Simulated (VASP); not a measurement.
# YSb (Fm-3m) in VASP: a series of runs

The runs below take YSb through single point, relaxation of cell and atoms, with PBEsol, PBEsol+U.

Program: VASP 6.6.1. These are calculated values, not measurements. Logs are shortened: lines on timing, memory, paths and dates and some standing lists are left out, and cuts for length are marked.

**1. The cell of the first run**

It takes space group Fm-3m (No. 225, cubic). The conventional cell has a = 6.116 Å, b = 6.116 Å, c = 6.116 Å, α = 90.00°, β = 90.00°, γ = 90.00°. Within 4.0 Å of Y (site symmetry m-3m) lie 6 Sb at 3.06 Å. Sb (site symmetry m-3m) has 6 Y at 3.06 Å within 4.0 Å.

**2. Single point, PBEsol**

Contents of INCAR:

```
SYSTEM = YSb
PREC = Accurate
ENCUT = 520
EDIFF = 1E-6
ISMEAR = -1
SIGMA = 0.05
LREAL = .FALSE.
LASPH = .TRUE.
NELM = 60
ALGO = Normal
ISIF = 2
LWAVE = .FALSE.
LCHARG = .FALSE.
GGA = PS
NBANDS = 15
```

Contents of KPOINTS:

```
regular mesh
0
G
  10 10 10
  0 0 0
```

Contents of POSCAR:

```
YSb
1.0
    0.0000000000      3.0581537945      3.0581537945
    3.0581537945      0.0000000000      3.0581537945
    3.0581537945      3.0581537945      0.0000000000
Y Sb
1 1
Direct
    0.5000000000      0.5000000000      0.5000000000
    0.0000000000      0.0000000000      0.0000000000
```

Potentials or basis: VASP PAW PBE potentials, release 64 (Y_sv, Sb).

Launch:

```
$ cat potpaw_PBE.64/Y_sv/POTCAR potpaw_PBE.64/Sb/POTCAR > POTCAR
$ mpirun -np 1 vasp_std > vasp.out
```

OUTCAR:

```text
SYSTEM = YSb
   PREC = Accurate
   ENCUT = 520
   EDIFF = 1E-6
   ISMEAR = -1
   LREAL = .FALSE.
   LASPH = .TRUE.
   NELM = 60
   ISIF = 2
   GGA = PS

 ion  position               nearest neighbor table
   1  0.500  0.500  0.500-   2 3.06   2 3.06   2 3.06   2 3.06   2 3.06   2 3.06
   2  0.000  0.000  0.000-   1 3.06   1 3.06   1 3.06   1 3.06   1 3.06   1 3.06

  LATTYP: Found a face centered cubic cell.
 ALAT       =     6.1163075890

  Lattice vectors:

 A1 = (   0.0000000000,   3.0581537945,   3.0581537945)
 A2 = (   3.0581537945,   0.0000000000,   3.0581537945)
 A3 = (   3.0581537945,   3.0581537945,   0.0000000000)

Analysis of symmetry for initial positions (statically):
=====================================================================
 Subroutine PRICEL returns:
 Original cell was already a primitive cell.

 Routine SETGRP: Setting up the symmetry group for a
 face centered cubic supercell.

 Subroutine GETGRP returns: Found 48 space group operations
 (whereof 48 operations were pure point group operations)
 out of a pool of 48 trial point group operations.

The static configuration has the point symmetry O_h .

Analysis of symmetry for dynamics (positions and initial velocities):
=====================================================================
 Subroutine PRICEL returns:
 Original cell was already a primitive cell.

 Routine SETGRP: Setting up the symmetry group for a
 face centered cubic supercell.

 Subroutine GETGRP returns: Found 48 space group operations
 (whereof 48 operations were pure point group operations)
 out of a pool of 48 trial point group operations.

The dynamic configuration has the point symmetry O_h .

 Subroutine INISYM returns: Found 48 space group operations
 (whereof 48 operations are pure point group operations),
 and found     1 'primitive' translations

----------------------------------------------------------------------------------------

                                     Primitive cell

  volume of cell :      57.2016

  direct lattice vectors                    reciprocal lattice vectors
     0.000000000  3.058153794  3.058153794    -0.163497336  0.163497336  0.163497336
     3.058153794  0.000000000  3.058153794     0.163497336 -0.163497336  0.163497336
     3.058153794  3.058153794  0.000000000     0.163497336  0.163497336 -0.163497336

  length of vectors
     4.324882572  4.324882572  4.324882572     0.283185694  0.283185694  0.283185694

  position of ions in fractional coordinates (direct lattice)
     0.500000000  0.500000000  0.500000000
     0.000000000  0.000000000  0.000000000

  ion indices of the primitive-cell ions
   primitive index   ion index
                 1           1
                 2           2

----------------------------------------------------------------------------------------

 KPOINTS: regular mesh

Automatic generation of k-mesh.
 Grid dimensions read from file:
 generate k-points for:   10   10   10

 Generating k-lattice:

  Cartesian coordinates                     Fractional coordinates (reciprocal lattice)
    -0.016349734  0.016349734  0.016349734     0.100000000  0.000000000  0.000000000
     0.016349734 -0.016349734  0.016349734     0.000000000  0.100000000  0.000000000
     0.016349734  0.016349734 -0.016349734     0.000000000  0.000000000  0.100000000

  Length of vectors
     0.028318569  0.028318569  0.028318569

  Shift w.r.t. Gamma in fractional coordinates (k-lattice)
     0.000000000  0.000000000  0.000000000

 Subroutine IBZKPT returns following result:
 ===========================================

 Found     47 irreducible k-points:

 Following reciprocal coordinates:
            Coordinates               Weight
  0.000000  0.000000  0.000000      1.000000
  0.100000  0.000000  0.000000      8.000000
  0.200000  0.000000  0.000000      8.000000
  0.300000  0.000000  0.000000      8.000000
  0.400000  0.000000  0.000000      8.000000
  0.500000  0.000000  0.000000      4.000000
[... 16 lines left out ...]
  0.300000  0.300000  0.000000      6.000000
  0.400000  0.300000  0.000000     24.000000
 [... further k-points ...]
   k-points           NKPTS =     47   k-points in BZ     NKDIM =     47   number of bands    NBANDS=     15
   number of dos      NEDOS =    301   number of ions     NIONS =      2
   total plane-waves  NPLWV =  32768
   dimension x,y,z NGX =    32 NGY =   32 NGZ =   32
   dimension x,y,z NGXF=    64 NGYF=   64 NGZF=   64
   ions per type =               1   1
   NGX,Y,Z   is equivalent  to a cutoff of  12.30, 12.30, 12.30 a.u.
   NGXF,Y,Z  is equivalent  to a cutoff of  24.60, 24.60, 24.60 a.u.
 SYSTEM =  YSb
   PREC   = accura    normal or accurate (medium, high low for compatibility)
   ISTART =      0    job   : 0-new  1-cont  2-samecut
   ICHARG =      2    charge: 1-file 2-atom 10-const
   ISPIN  =      1    spin polarized calculation?
   LNONCOLLINEAR =      F non collinear calculations
   LSORBIT =      F    spin-orbit coupling
   LASPH  =      T    aspherical Exc in radial PAW
   ENCUT  =  520.0 eV  38.22 Ry    6.18 a.u.   8.04  8.04  8.04*2*pi/ulx,y,z
   NELM   =     60;   NELMIN=  2; NELMDL= -5     # of ELM steps
   EDIFF  = 0.1E-05   stopping-criterion for ELM
   LREAL  =      F    real-space projection
   EDIFFG = 0.1E-04   stopping-criterion for IOM
   NSW    =      0    number of steps for IOM
   IBRION =     -1    ionic relax: 0-MD 1-quasi-New 2-CG
   NFREE  =      0    steps in history (QN), initial steepest desc. (CG)
   ISIF   =      2    stress and relaxation
   ISYM   =      2    0-nonsym 1-usesym 2-fastsym
   POTIM  = 0.5000    time-step for ionic-motion
   TEBEG  =    0.0;   TEEND  =   0.0 temperature during run
   PSTRESS=    0.0 pullay stress
   NELECT =      16.0000    total number of electrons
   NUPDOWN=      -1.0000    fix difference up-down
   EMIN   =  10.00;   EMAX   =-10.00  energy-range for DOS
   EFERMI =   0.00;   METHOD = LEGACY
   ISMEAR =    -1;   SIGMA  =   0.05  broadening in eV -4-tet -1-fermi 0-gaus
   EFERMI_NEDOS =   21; number of points for ismear=-14 and -15
   IALGO  =     38    algorithm
   IMIX   =      4    mixing-type and parameters
     AMIX     =   0.40;   BMIX     =  1.00
     AMIX_MAG =   1.60;   BMIX_MAG =  1.00
  volume/ion in A,a.u.               =      28.60       193.01
  Fermi-wavevector in a.u.,A,eV,Ry     =   1.070645  2.023226 15.596097  1.146281
  Thomas-Fermi vector in A             =   2.206361
   LORBIT       =      0    0 simple, 1 ext, 2 COOP (PROOUT), +10 PAW based schemes
   GGA     = PS    functional components
   LHFCALC =     F    Hartree Fock is set to
   AEXX    =    0.0000 exact exchange contribution
   IVDW    =     0    specifies the selected vdW correction
   LEPSILON=     F    determine dielectric tensor
   LRPA    =     F    only Hartree local field effects (RPA)
 non-spin polarized calculation
  energy-cutoff  :      520.00
  volume of cell :       57.20
 maximum number of plane-waves:      1572
   NGX = 17   NGY = 17   NGZ = 17

 number of electron      16.0000000 magnetization

 Free energy of the ion-electron system (eV)
  ---------------------------------------------------
  ext. energy  EPLUGINS =         0.00000000
  ---------------------------------------------------
  free energy    TOTEN  =       -13.77987375 eV

  energy without entropy =      -13.77644806  energy(sigma->0) =      -13.77816091

 E-fermi :   5.3234     XC(G=0):  -9.9447

 val. band max:        5.1585041082   @ k =   0.3000   0.3000   0.0000
 cond. band min:       5.3518836437   @ k =   0.5000   0.4000   0.0000
 fundamental gap:      0.1933795355
 Fermi energy:         5.3233690886

 k-point     1 :       0.0000    0.0000    0.0000
  band No.  band energies     occupation
      1     -37.3805      2.00000
      2     -17.3757      2.00000
      3     -17.3757      2.00000
      4     -17.3757      2.00000
      5      -4.7178      2.00000
      6       6.0889      0.00000
      7       6.0889      0.00000
      8       6.0889      0.00000
      9       6.3440      0.00000
     10       6.3440      0.00000
     11       6.3440      0.00000
     12       7.0163      0.00000
     13       7.0163      0.00000
     14       9.4468      0.00000
     15      11.7679      0.00000

 k-point     2 :       0.1000    0.0000    0.0000
  band No.  band energies     occupation
      1     -37.3799      2.00000
      2     -17.3875      2.00000
      3     -17.3762      2.00000
      4     -17.3762      2.00000
      5      -4.6059      2.00000
      6       4.9853      1.99769
      7       5.3567      0.67816
      8       5.3567      0.67816
      9       6.5473      0.00000
     10       6.5473      0.00000
     11       6.8090      0.00000
     12       7.8310      0.00000
     13       7.8310      0.00000
     14      10.1283      0.00000
     15      12.0977      0.00000

 k-point     3 :       0.2000    0.0000    0.0000
  band No.  band energies     occupation
      1     -37.3784      2.00000
      2     -17.4183      2.00000
      3     -17.3774      2.00000
      4     -17.3774      2.00000
      5      -4.2885      2.00000
      6       3.5772      2.00000
      7       4.5466      2.00000
      8       4.5466      2.00000
      9       6.8908      0.00000
     10       6.8908      0.00000
     11       7.0150      0.00000
     12       9.1211      0.00000
     13       9.1211      0.00000
     14      11.2694      0.00000
     15      12.7293      0.00000
[... 343 lines left out ...]
 k-point    23 :       0.3000    0.3000    0.0000
  band No.  band energies     occupation
      1     -37.3750      2.00000
      2     -17.4403      2.00000
      3     -17.4013      2.00000
      4     -17.4013      2.00000
      5      -3.7954      2.00000
      6       2.3402      2.00000
      7       4.6439      2.00000
      8       4.6439      2.00000
      9       5.1585      1.92867
     10       7.5478      0.00000
     11       8.9136      0.00000
     12       8.9136      0.00000
     13       9.0969      0.00000
     14      11.0418      0.00000
     15      14.4407      0.00000

 k-point    24 :       0.4000    0.3000    0.0000
  band No.  band energies     occupation
      1     -37.3737      2.00000
      2     -17.4560      2.00000
      3     -17.4080      2.00000
      4     -17.4049      2.00000
      5      -3.5949      2.00000
      6       2.1797      2.00000
      7       3.9883      2.00000
      8       4.4247      2.00000
      9       5.5194      0.03892
     10       7.9228      0.00000
     11       8.7813      0.00000
     12       9.0315      0.00000
     13       9.7557      0.00000
     14      10.2722      0.00000
     15      13.9667      0.00000

 [... further k-points ...]
[... 5 lines left out ...]
  --------------------------------------------------------------------------------------
  -------------------------------------------------------------------------------------
  Total        0.0231811      0.0231811      0.0231811      0.0000000     -0.0000000     -0.0000000
  in kB        0.6492878      0.6492878      0.6492878      0.0000000     -0.0000000     -0.0000000
  external PRESSURE =       0.6492878 kB  Pullay stress =       0.0000000 kB

 VOLUME and BASIS-vectors are now :
 -----------------------------------------------------------------------------
  energy-cutoff  :      520.00
  volume of cell :       57.20
      direct lattice vectors                 reciprocal lattice vectors
     0.000000000  3.058153794  3.058153794    -0.163497336  0.163497336  0.163497336
     3.058153794  0.000000000  3.058153794     0.163497336 -0.163497336  0.163497336
     3.058153794  3.058153794  0.000000000     0.163497336  0.163497336 -0.163497336

 POSITION                                       TOTAL-FORCE (eV/Angst)
 -----------------------------------------------------------------------------------
      3.05815      3.05815      3.05815         0.000000      0.000000      0.000000
      0.00000      0.00000      0.00000        -0.000000     -0.000000     -0.000000
 -----------------------------------------------------------------------------------
    total drift:                               -0.000000     -0.000000      0.000000

  FREE ENERGIE OF THE ION-ELECTRON SYSTEM (eV)
  ---------------------------------------------------
  free  energy   TOTEN  =       -13.7798737520 eV

  energy  without entropy=      -13.7764480618  energy(sigma->0) =      -13.77816091
```

Wall time 80 s (1 thread of AMD EPYC 7R13, shared host); peak memory 0.19 GiB.

Results:

* Free energy: -13.7799 eV
* Pressure: 0.1 GPa
* Band gap on the k mesh: zero (band 8 reaches 6.09 eV, above the bottom of band 9 at 4.73 eV)

Caveat: the PAW data sets were made with another functional, which shifts forces and pressure a little; spin-orbit coupling is left out, which moves the levels of the heavy elements.

[end of part 1 of 3]
